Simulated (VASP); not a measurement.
# CdAsPt5 (P4/mmm) in VASP: single point with PBEsol

Aim: the single point of CdAsPt5 with PBEsol.

All numbers are computed with VASP 6.6.1; they aren't measurements. Logs are shortened: lines on timing, memory, paths and dates and some standing lists are left out, and cuts for length are marked.

## (1) The cell of the first run

It takes space group P4/mmm (No. 123, tetragonal). The conventional cell has a = 3.965 Å, b = 3.965 Å, c = 7.162 Å, α = 90.00°, β = 90.00°, γ = 90.00°. Within 3.7 Å of Cd (site symmetry 4/mmm) lie 12 Pt at 2.80 to 2.85 Å. As (site symmetry 4/mmm) has 8 Pt at 2.51 Å within 3.3 Å. Pt (site symmetry 2mm) has 2 As at 2.51 Å and 7 Pt at 2.80 to 3.07 Å and 2 Cd at 2.85 Å within 3.3 Å. Within 3.7 Å of Pt (site symmetry 4/mmm) lie 4 Cd at 2.80 Å and 8 Pt at 2.85 Å and 2 As at 3.58 Å.

## (2) Single point, PBEsol

INCAR reads:

```
PREC = Accurate
ENCUT = 520
EDIFF = 1E-7
ISMEAR = 0
SIGMA = 0.1
LREAL = False
LASPH = True
NELM = 80
ALGO = Fast
ISIF = 2
LWAVE = False
LCHARG = False
GGA = PS
NBANDS = 42
```

KPOINTS reads:

```
Automatic mesh
0
Gamma
  10 10 6
```

POSCAR reads:

```
CdAsPt5
1.0
    3.9645425338      0.0000000000      0.0000000000
    0.0000000000      3.9645425338      0.0000000000
    0.0000000000      0.0000000000      7.1615273446
Cd As Pt
1 1 5
Direct
    0.5000000000      0.5000000000      0.0000000000
    0.0000000000      0.0000000000      0.5000000000
    0.0000000000      0.5000000000      0.2860026079
    0.0000000000      0.5000000000      0.7139973921
    0.5000000000      0.0000000000      0.2860026079
    0.5000000000      0.0000000000      0.7139973921
    0.0000000000      0.0000000000      0.0000000000
```

Potentials or basis: VASP PAW PBE potentials, release 64 (Cd, As, Pt).

On the command line:

```console
$ cat potpaw_PBE.64/Cd/POTCAR potpaw_PBE.64/As/POTCAR potpaw_PBE.64/Pt/POTCAR > POTCAR
$ mpirun -np 1 vasp_std > vasp.out
```

OUTCAR:

```text
PREC = Accurate
   ENCUT = 520
   EDIFF = 1E-7
   ISMEAR = 0
   LREAL = False
   LASPH = True
   NELM = 80
   ISIF = 2
   GGA = PS

 ion  position               nearest neighbor table
   1  0.500  0.500  0.000-   7 2.80   7 2.80   7 2.80   7 2.80   3 2.85   5 2.85   6 2.85   4 2.85
                             3 2.85   4 2.85   5 2.85   6 2.85
   2  0.000  0.000  0.500-   3 2.51   4 2.51   5 2.51   6 2.51   3 2.51   4 2.51   5 2.51   6 2.51

   3  0.000  0.500  0.286-   2 2.51   2 2.51   5 2.80   5 2.80   5 2.80   5 2.80   7 2.85   1 2.85
                             1 2.85   7 2.85   4 3.07
   4  0.000  0.500  0.714-   2 2.51   2 2.51   6 2.80   6 2.80   6 2.80   6 2.80   7 2.85   1 2.85
                             1 2.85   7 2.85   3 3.07
   5  0.500  0.000  0.286-   2 2.51   2 2.51   3 2.80   3 2.80   3 2.80   3 2.80   7 2.85   1 2.85
                             7 2.85   1 2.85   6 3.07
   6  0.500  0.000  0.714-   2 2.51   2 2.51   4 2.80   4 2.80   4 2.80   4 2.80   7 2.85   1 2.85
                             7 2.85   1 2.85   5 3.07
   7  0.000  0.000  0.000-   1 2.80   1 2.80   1 2.80   1 2.80   6 2.85   3 2.85   3 2.85   4 2.85
                             4 2.85   5 2.85   6 2.85   5 2.85

  LATTYP: Found a simple tetragonal cell.
 ALAT       =     3.9645425338
 C/A-ratio  =     1.8063943781

  Lattice vectors:

 A1 = (   3.9645425338,   0.0000000000,   0.0000000000)
 A2 = (   0.0000000000,   3.9645425338,   0.0000000000)
 A3 = (   0.0000000000,   0.0000000000,   7.1615273446)

Analysis of symmetry for initial positions (statically):
=====================================================================
 Subroutine PRICEL returns:
 Original cell was already a primitive cell.

 Routine SETGRP: Setting up the symmetry group for a
 simple tetragonal supercell.

 Subroutine GETGRP returns: Found 16 space group operations
 (whereof 16 operations were pure point group operations)
 out of a pool of 16 trial point group operations.

The static configuration has the point symmetry D_4h.

Analysis of symmetry for dynamics (positions and initial velocities):
=====================================================================
 Subroutine PRICEL returns:
 Original cell was already a primitive cell.

 Routine SETGRP: Setting up the symmetry group for a
 simple tetragonal supercell.

 Subroutine GETGRP returns: Found 16 space group operations
 (whereof 16 operations were pure point group operations)
 out of a pool of 16 trial point group operations.

The dynamic configuration has the point symmetry D_4h.

 Subroutine INISYM returns: Found 16 space group operations
 (whereof 16 operations are pure point group operations),
[... 115 lines left out ...]
   TEBEG  =    0.0;   TEEND  =   0.0 temperature during run
   PSTRESS=    0.0 pullay stress
   NELECT =      67.0000    total number of electrons
   NUPDOWN=      -1.0000    fix difference up-down
   EMIN   =  10.00;   EMAX   =-10.00  energy-range for DOS
   EFERMI =   0.00;   METHOD = LEGACY
   ISMEAR =     0;   SIGMA  =   0.10  broadening in eV -4-tet -1-fermi 0-gaus
   EFERMI_NEDOS =   21; number of points for ismear=-14 and -15
   IALGO  =     68    algorithm
   IMIX   =      4    mixing-type and parameters
     AMIX     =   0.40;   BMIX     =  1.00
     AMIX_MAG =   1.60;   BMIX_MAG =  1.00
  volume/ion in A,a.u.               =      16.08       108.52
  Fermi-wavevector in a.u.,A,eV,Ry     =   1.377112  2.602364 25.802586  1.896437
  Thomas-Fermi vector in A             =   2.502295
   LORBIT       =      0    0 simple, 1 ext, 2 COOP (PROOUT), +10 PAW based schemes
   GGA     = PS    functional components
   LHFCALC =     F    Hartree Fock is set to
   AEXX    =    0.0000 exact exchange contribution
   IVDW    =     0    specifies the selected vdW correction
   LEPSILON=     F    determine dielectric tensor
   LRPA    =     F    only Hartree local field effects (RPA)
 non-spin polarized calculation
 RMM-DIIS sequential band-by-band and
 Gauss-broadening in eV      SIGMA  =   0.10
  energy-cutoff  :      520.00
  volume of cell :      112.56
 maximum number of plane-waves:      3114
 NGX is ok and might be reduce to    30
   NGX = 15   NGY = 15   NGZ = 27

 number of electron      67.0000021 magnetization

 Free energy of the ion-electron system (eV)
  ---------------------------------------------------
  ext. energy  EPLUGINS =         0.00000000
  ---------------------------------------------------
  free energy    TOTEN  =       -42.77759272 eV

  energy without entropy =      -42.76151673  energy(sigma->0) =      -42.76955472

 E-fermi :   8.6891     XC(G=0): -12.8528

 val. band max:        8.6850564326   @ k =   0.5000   0.1000   0.0000
 cond. band min:       8.7001885156   @ k =   0.1000   0.1000   0.5000
 fundamental gap:      0.0151320830
 Fermi energy:         8.6891414404

 k-point     1 :       0.0000    0.0000    0.0000
  band No.  band energies     occupation
      1      -4.8157      2.00000
      2       0.1821      2.00000
      3       0.1951      2.00000
      4       0.1952      2.00000
      5       0.3369      2.00000
      6       0.4829      2.00000
[... 1069 lines left out ...]
     41      15.0748      0.00000
     42      16.4284      0.00000

 [... further k-points ...]

------------------------ aborting loop because EDIFF is reached ----------------------------------------

  FORCE on cell =-STRESS in cart. coord.  units (eV):
  Direction    XX          YY          ZZ          XY          YZ          ZX
  --------------------------------------------------------------------------------------
  -------------------------------------------------------------------------------------
  Total        0.3209727      0.3209727      0.3204099      0.0000000      0.0000000     -0.0000000
  in kB        4.5686395      4.5686395      4.5606284      0.0000000      0.0000000     -0.0000000
  external PRESSURE =       4.5659692 kB  Pullay stress =       0.0000000 kB

 VOLUME and BASIS-vectors are now :
 -----------------------------------------------------------------------------
  energy-cutoff  :      520.00
  volume of cell :      112.56
      direct lattice vectors                 reciprocal lattice vectors
     3.964542534  0.000000000  0.000000000     0.252235912  0.000000000  0.000000000
     0.000000000  3.964542534  0.000000000     0.000000000  0.252235912  0.000000000
     0.000000000  0.000000000  7.161527345     0.000000000  0.000000000  0.139635018

 POSITION                                       TOTAL-FORCE (eV/Angst)
 -----------------------------------------------------------------------------------
      1.98227      1.98227      0.00000        -0.000000      0.000000      0.000000
      0.00000      0.00000      3.58076        -0.000000      0.000000      0.000000
      0.00000      1.98227      2.04822         0.000000      0.000000      0.007644
      0.00000      1.98227      5.11331         0.000000      0.000000     -0.007644
      1.98227      0.00000      2.04822        -0.000000     -0.000000      0.007644
      1.98227      0.00000      5.11331        -0.000000     -0.000000     -0.007644
      0.00000      0.00000      0.00000        -0.000000      0.000000      0.000000
 -----------------------------------------------------------------------------------
    total drift:                                0.000000      0.000000      0.000000

  FREE ENERGIE OF THE ION-ELECTRON SYSTEM (eV)
  ---------------------------------------------------
  free  energy   TOTEN  =       -42.7775927218 eV

  energy  without entropy=      -42.7615167254  energy(sigma->0) =      -42.76955472
```

stdout:

```text
POSCAR found type information on POSCAR CdAsPt
 POSCAR found :  3 types and       7 ions
 scaLAPACK will be used
 -----------------------------------------------------------------------------
|                                                                             |
|                                                                             |
|     You enforced a specific xc type in the INCAR file but a different       |
|     I HOPE YOU KNOW WHAT YOU ARE DOING!                                     |
|                                                                             |
 -----------------------------------------------------------------------------

 LDA part: xc-table for (Slater+PW92), standard interpolation
 POSCAR, INCAR and KPOINTS ok, starting setup
 FFT: planning ... GRIDC
 FFT: planning ... GRID_SOFT
 FFT: planning ... GRID
 WAVECAR not read
 entering main loop
```

It took 11 min on 1 thread of Intel Xeon 8259CL, shared host; peak memory 0.48 GiB.

Results:

```yaml
Free_energy: -42.7776 eV
Pressure: 0.5 GPa
Largest_force: 0.008 eV/Å
Band_gap_on_the_k_mesh: zero (an odd number of electrons rules out a gap without spin polarisation)
```

Forces on the atoms (eV/Å):
```
Cd   0.000  0.000  0.000
As   0.000  0.000  0.000
Pt   0.000  0.000  0.008
Pt   0.000  0.000 -0.008
Pt   0.000  0.000  0.008
Pt   0.000  0.000 -0.008
Pt   0.000  0.000  0.000
```

Levels at points of the mesh, in eV from the Fermi level:
```
           k point  band 32  band 33  band 34  band 35  band 36  band 37
(0.00, 0.00, 0.00)    -0.07    -0.07     0.54     0.57     1.93     2.81
(0.50, 0.00, 0.00)    -0.66    -0.41     0.05     0.58     0.96     2.69
(0.50, 0.50, 0.00)    -0.93    -0.10    -0.10     0.37     0.94     1.53
(0.00, 0.00, 0.50)     0.47     0.54     0.57     2.55     2.55     2.95
(0.50, 0.00, 0.50)    -1.34    -1.11    -0.47     1.45     2.77     3.59
(0.50, 0.50, 0.50)    -0.88    -0.55     1.09     1.09     1.21     1.45
```

Caveat: the PAW data sets were made with another functional, which shifts forces and pressure a little; spin-orbit coupling is left out, which moves the levels of the heavy elements.
